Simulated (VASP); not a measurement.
# ZrTiSe4 (P2/m) in VASP: relaxation of shape and atoms at fixed volume with PBEsol

Aim: the relaxation of shape and atoms at fixed volume of ZrTiSe4 with PBEsol.

Everything below comes from runs of VASP 6.6.1. Logs are shortened: lines on timing, memory, paths and dates and some standing lists are left out, and cuts for length are marked.

**1. The cell of the first run**

The structure is monoclinic, space group P2/m (No. 10). The conventional cell has a = 5.833 Å, b = 3.545 Å, c = 6.154 Å, α = 90.00°, β = 90.06°, γ = 90.00°. Zr (site symmetry 2/m) has 6 Se at 2.62 Å and 2 Zr at 3.55 Å and 4 Ti at 3.55 Å within 3.6 Å. Ti (site symmetry 2/m) has 6 Se at 2.53 Å within 3.3 Å. Se (site symmetry m) has 1 Ti at 2.53 Å and 2 Zr at 2.62 Å and 12 Se at 3.41 to 3.86 Å within 3.9 Å. Within 3.8 Å of Se (site symmetry m) lie 2 Ti at 2.53 Å and 1 Zr at 2.62 Å and 12 Se at 3.36 to 3.72 Å.

**2. Relaxation of shape and atoms at fixed volume, PBEsol (21.21 Å³/atom)**

File INCAR:

```
SYSTEM = ZrTiSe4
PREC = Accurate
ENCUT = 500
EDIFF = 1E-7
ISMEAR = 0
SIGMA = 0.1
LREAL = .False.
LASPH = .True.
NELM = 120
ALGO = Normal
ISIF = 4
LWAVE = .False.
LCHARG = .False.
GGA = PS
IBRION = 2
NSW = 50
EDIFFG = -0.01
GGA_COMPAT = .False.
NELMIN = 4
```

File KPOINTS:

```
regular mesh
0
Gamma
  6 10 6
  0 0 0
```

File POSCAR:

```
ZrTiSe4
1.0
    5.8334111346      0.0000000000     -0.0030416883
    0.0000000000      3.5451568948      0.0000000000
   -0.0033709741      0.0000000000      6.1535271240
Zr Ti Se
1 1 4
Direct
    0.0000000000      0.5000000000      0.5000000000
    0.0000000000      0.0000000000      0.0000000000
    0.2713354197      0.0000000000      0.3206530928
    0.7286645803      0.0000000000      0.6793469072
    0.2619303207      0.5000000000      0.8456194769
    0.7380696793      0.5000000000      0.1543805231
```

Potentials or basis: VASP PAW PBE potentials, release 64 (Zr_sv, Ti_sv, Se).

Launch:

```
$ cat potpaw_PBE.64/Zr_sv/POTCAR potpaw_PBE.64/Ti_sv/POTCAR potpaw_PBE.64/Se/POTCAR > POTCAR
$ mpirun -np 1 vasp_std > vasp.out
```

OUTCAR:

```text
SYSTEM = ZrTiSe4
   PREC = Accurate
   ENCUT = 500
   EDIFF = 1E-7
   ISMEAR = 0
   LREAL = .False.
   LASPH = .True.
   NELM = 120
   ISIF = 4
   GGA = PS
   IBRION = 2
   NSW = 50
   EDIFFG = -0.01
   NELMIN = 4

 ion  position               nearest neighbor table
   1  0.000  0.500  0.500-   5 2.62   6 2.62   3 2.62   4 2.62   3 2.62   4 2.62
   2  0.000  0.000  0.000-   5 2.53   6 2.53   5 2.53   6 2.53   3 2.53   4 2.53
   3  0.271  0.000  0.321-   2 2.53   1 2.62   1 2.62
   4  0.729  0.000  0.679-   2 2.53   1 2.62   1 2.62
   5  0.262  0.500  0.846-   2 2.53   2 2.53   1 2.62
   6  0.738  0.500  0.154-   2 2.53   2 2.53   1 2.62

  LATTYP: Found a simple monoclinic cell.
 ALAT       =     5.8334119276
 B/A-ratio  =     0.6077329938
 C/A-ratio  =     1.0548763097
 COS(beta)  =    -0.0010692367

  Lattice vectors:

 A1 = (   5.8334111346,   0.0000000000,  -0.0030416883)
 A2 = (   0.0000000000,   3.5451568948,   0.0000000000)
 A3 = (  -0.0033709741,   0.0000000000,   6.1535271240)

Analysis of symmetry for initial positions (statically):
=====================================================================
 Subroutine PRICEL returns:
 Original cell was already a primitive cell.

 Routine SETGRP: Setting up the symmetry group for a
 simple monoclinic supercell.

 Subroutine GETGRP returns: Found  4 space group operations
 (whereof  4 operations were pure point group operations)
 out of a pool of  4 trial point group operations.

The static configuration has the point symmetry C_2h.

Analysis of symmetry for dynamics (positions and initial velocities):
=====================================================================
 Subroutine PRICEL returns:
 Original cell was already a primitive cell.

 Routine SETGRP: Setting up the symmetry group for a
 simple monoclinic supercell.

 Subroutine GETGRP returns: Found  4 space group operations
 (whereof  4 operations were pure point group operations)
 out of a pool of  4 trial point group operations.

The dynamic configuration has the point symmetry C_2h.

 Subroutine INISYM returns: Found  4 space group operations
 (whereof  4 operations are pure point group operations),
 and found     1 'primitive' translations

----------------------------------------------------------------------------------------

                                     Primitive cell

  volume of cell :     127.2571

  direct lattice vectors                    reciprocal lattice vectors
     5.833411135  0.000000000 -0.003041688     0.171426334  0.000000000  0.000093909
     0.000000000  3.545156895  0.000000000     0.000000000  0.282074963  0.000000000
    -0.003370974  0.000000000  6.153527124     0.000084736  0.000000000  0.162508471

  length of vectors
     5.833411928  3.545156895  6.153528047     0.171426360  0.282074963  0.162508493

  position of ions in fractional coordinates (direct lattice)
     0.000000000  0.500000000  0.500000000
     0.000000000  0.000000000  0.000000000
     0.271335420  0.000000000  0.320653093
     0.728664580  0.000000000  0.679346907
     0.261930321  0.500000000  0.845619477
     0.738069679  0.500000000  0.154380523

  ion indices of the primitive-cell ions
   primitive index   ion index
                 1           1
                 2           2
                 3           3
                 4           4
                 5           5
                 6           6

----------------------------------------------------------------------------------------

 KPOINTS: regular mesh

Automatic generation of k-mesh.
 Grid dimensions read from file:
 generate k-points for:    6   10    6

 Generating k-lattice:

  Cartesian coordinates                     Fractional coordinates (reciprocal lattice)
     0.028571056  0.000000000  0.000015652     0.166666667  0.000000000  0.000000000
     0.000000000  0.028207496  0.000000000     0.000000000  0.100000000  0.000000000
     0.000014123  0.000000000  0.027084745     0.000000000  0.000000000  0.166666667

  Length of vectors
     0.028571060  0.028207496  0.027084749

  Shift w.r.t. Gamma in fractional coordinates (k-lattice)
     0.000000000  0.000000000  0.000000000

 Subroutine IBZKPT returns following result:
 ===========================================

 Found    120 irreducible k-points:

 Following reciprocal coordinates:
            Coordinates               Weight
  0.000000  0.000000  0.000000      1.000000
  0.166667  0.000000  0.000000      2.000000
  0.333333  0.000000 -0.000000      2.000000
  0.500000  0.000000  0.000000      1.000000
  0.000000  0.100000  0.000000      2.000000
  0.166667  0.100000  0.000000      4.000000
[... 16 lines left out ...]
  0.333333  0.500000 -0.000000      2.000000
  0.500000  0.500000  0.000000      1.000000
 [... further k-points ...]
   k-points           NKPTS =    120   k-points in BZ     NKDIM =    120   number of bands    NBANDS=     28
   number of dos      NEDOS =    301   number of ions     NIONS =      6
   total plane-waves  NPLWV =  64512
   dimension x,y,z NGX =    48 NGY =   28 NGZ =   48
   dimension x,y,z NGXF=    96 NGYF=   56 NGZF=   96
   ions per type =               1   1   4
   NGX,Y,Z   is equivalent  to a cutoff of  13.68, 13.13, 12.97 a.u.
   NGXF,Y,Z  is equivalent  to a cutoff of  27.36, 26.26, 25.94 a.u.
 SYSTEM =  ZrTiSe4
   PREC   = accura    normal or accurate (medium, high low for compatibility)
   ISTART =      0    job   : 0-new  1-cont  2-samecut
   ICHARG =      2    charge: 1-file 2-atom 10-const
   ISPIN  =      1    spin polarized calculation?
   LNONCOLLINEAR =      F non collinear calculations
   LSORBIT =      F    spin-orbit coupling
   LASPH  =      T    aspherical Exc in radial PAW
   ENCUT  =  500.0 eV  36.75 Ry    6.06 a.u.  10.64  6.46 11.22*2*pi/ulx,y,z
   NELM   =    120;   NELMIN=  4; NELMDL= -5     # of ELM steps
   EDIFF  = 0.1E-06   stopping-criterion for ELM
   LREAL  =      F    real-space projection
   EDIFFG = -.1E-01   stopping-criterion for IOM
   NSW    =     50    number of steps for IOM
   IBRION =      2    ionic relax: 0-MD 1-quasi-New 2-CG
   NFREE  =      1    steps in history (QN), initial steepest desc. (CG)
   ISIF   =      4    stress and relaxation
   ISYM   =      2    0-nonsym 1-usesym 2-fastsym
   POTIM  = 0.5000    time-step for ionic-motion
   TEBEG  =    0.0;   TEEND  =   0.0 temperature during run
   PSTRESS=    0.0 pullay stress
   NELECT =      48.0000    total number of electrons
   NUPDOWN=      -1.0000    fix difference up-down
   EMIN   =  10.00;   EMAX   =-10.00  energy-range for DOS
   EFERMI =   0.00;   METHOD = LEGACY
   ISMEAR =     0;   SIGMA  =   0.10  broadening in eV -4-tet -1-fermi 0-gaus
   EFERMI_NEDOS =   21; number of points for ismear=-14 and -15
   IALGO  =     38    algorithm
   IMIX   =      4    mixing-type and parameters
     AMIX     =   0.40;   BMIX     =  1.00
     AMIX_MAG =   1.60;   BMIX_MAG =  1.00
  volume/ion in A,a.u.               =      21.21       143.13
  Fermi-wavevector in a.u.,A,eV,Ry     =   1.182845  2.235253 19.036220  1.399123
  Thomas-Fermi vector in A             =   2.319091
   LORBIT       =      0    0 simple, 1 ext, 2 COOP (PROOUT), +10 PAW based schemes
   GGA     = PS    functional components
   LHFCALC =     F    Hartree Fock is set to
   AEXX    =    0.0000 exact exchange contribution
   IVDW    =     0    specifies the selected vdW correction
   LEPSILON=     F    determine dielectric tensor
   LRPA    =     F    only Hartree local field effects (RPA)
 conjugate gradient relaxation of ions
 non-spin polarized calculation
 Gauss-broadening in eV      SIGMA  =   0.10
  energy-cutoff  :      500.00
  volume of cell :      127.26
 maximum number of plane-waves:      3266
 NGX is ok and might be reduce to    48
   NGX = 21   NGY = 13   NGZ = 23

--------------------------------------- Ionic step        1  -------------------------------------------

 number of electron      48.0000005 magnetization

 Free energy of the ion-electron system (eV)
  ---------------------------------------------------
  ext. energy  EPLUGINS =         0.00000000
  ---------------------------------------------------
  free energy    TOTEN  =       -40.08091246 eV

  energy without entropy =      -40.07509762  energy(sigma->0) =      -40.07800504

------------------------ aborting loop because EDIFF is reached ----------------------------------------

  FORCE on cell =-STRESS in cart. coord.  units (eV):
  Direction    XX          YY          ZZ          XY          YZ          ZX
  --------------------------------------------------------------------------------------
  -------------------------------------------------------------------------------------
  Total        3.5481833      3.3174369      3.3253170      0.0000000      0.0000000     -0.0018371
  in kB       44.6719170     41.7668003     41.8660117      0.0000000      0.0000000     -0.0231298
  external PRESSURE =      42.7682430 kB  Pullay stress =       0.0000000 kB
[... 145 lines left out ...]
  energy  without entropy=      -40.0978905224  energy(sigma->0) =      -40.10101203

--------------------------------------- Ionic step        5  -------------------------------------------

 number of electron      48.0000003 magnetization

 Free energy of the ion-electron system (eV)
  ---------------------------------------------------
  ext. energy  EPLUGINS =         0.00000000
  ---------------------------------------------------
  free energy    TOTEN  =       -40.10473744 eV

  energy without entropy =      -40.09856867  energy(sigma->0) =      -40.10165305

 E-fermi :   5.6121     XC(G=0): -10.4883

 val. band max:        5.6117871789   @ k =   0.5000   0.0000   0.0000
 cond. band min:       5.6183165458   @ k =  -0.3333   0.0000   0.3333
 fundamental gap:      0.0065293670
 Fermi energy:         5.6121360631

 k-point     1 :       0.0000    0.0000    0.0000
  band No.  band energies     occupation
      1     -51.7041      2.00000
      2     -43.4211      2.00000
      3     -28.0654      2.00000
      4     -28.0540      2.00000
      5     -28.0400      2.00000
      6     -21.5843      2.00000
[... 733 lines left out ...]
     27       7.1087      0.00000
     28       7.2950      0.00000

 [... further k-points ...]
[... 5 lines left out ...]
  --------------------------------------------------------------------------------------
  -------------------------------------------------------------------------------------
  Total        1.9990745      2.0189690      1.9763105      0.0000000      0.0000000     -0.0102603
  in kB       25.1685108     25.4189845     24.8819099      0.0000000      0.0000000     -0.1291774
  external PRESSURE =      25.1564684 kB  Pullay stress =       0.0000000 kB
[... 21 lines left out ...]
  FREE ENERGIE OF THE ION-ELECTRON SYSTEM (eV)
  ---------------------------------------------------
  free  energy   TOTEN  =       -40.1047374419 eV

  energy  without entropy=      -40.0985686671  energy(sigma->0) =      -40.10165305

 reached required accuracy - stopping structural energy minimisation
```

Run time: 43 min. Hardware: 1 thread of AMD EPYC 9755, shared host; peak memory 0.53 GiB.

Results:

| Quantity | Value |
| --- | --- |
| Free energy | -40.1047 eV |
| Energy gained by relaxing | 4.0 meV/atom |
| Ionic steps | 5 |
| Pressure after relaxing | 2.5 GPa |
| Largest force after relaxing | 0.006 eV/Å |
| Band gap on the k mesh | zero (bands 24 and 25 overlap by 0.67 eV) |

Forces in eV/Å, atoms in the order of the input:
```
Zr   0.000  0.000  0.000
Ti   0.000  0.000  0.000
Se   0.004  0.000 -0.003
Se  -0.004  0.000  0.003
Se   0.003  0.000  0.005
Se  -0.003  0.000 -0.005
```

Step by step:
| step | energy change (eV) | largest force (eV/Å) | pressure (GPa) | volume (Å³) |
| --- | --- | --- | --- | --- |
| 1 | 0.0000 | 0.3855 | 4.28 | 127.26 |
| 2 | -0.0186 | 0.1468 | 3.25 | 127.26 |
| 3 | -0.0213 | 0.0313 | 2.69 | 127.26 |
| 4 | -0.0232 | 0.0159 | 2.60 | 127.26 |
| 5 | -0.0238 | 0.0060 | 2.52 | 127.26 |

Final structure:
```
Zr Ti Se
1.0
     5.80298    0.00000   -0.00346
     0.00000    3.55332    0.00000
    -0.00379    0.00000    6.17158
Zr Ti Se
1 1 4
Direct
  0.00000 0.50000 0.50000
  0.00000 0.00000 0.00000
  0.27712 0.00000 0.32068
  0.72288 0.00000 0.67932
  0.26733 0.50000 0.84572
  0.73267 0.50000 0.15428
```

Caveat: the PAW data sets were made with another functional, which shifts forces and pressure a little.
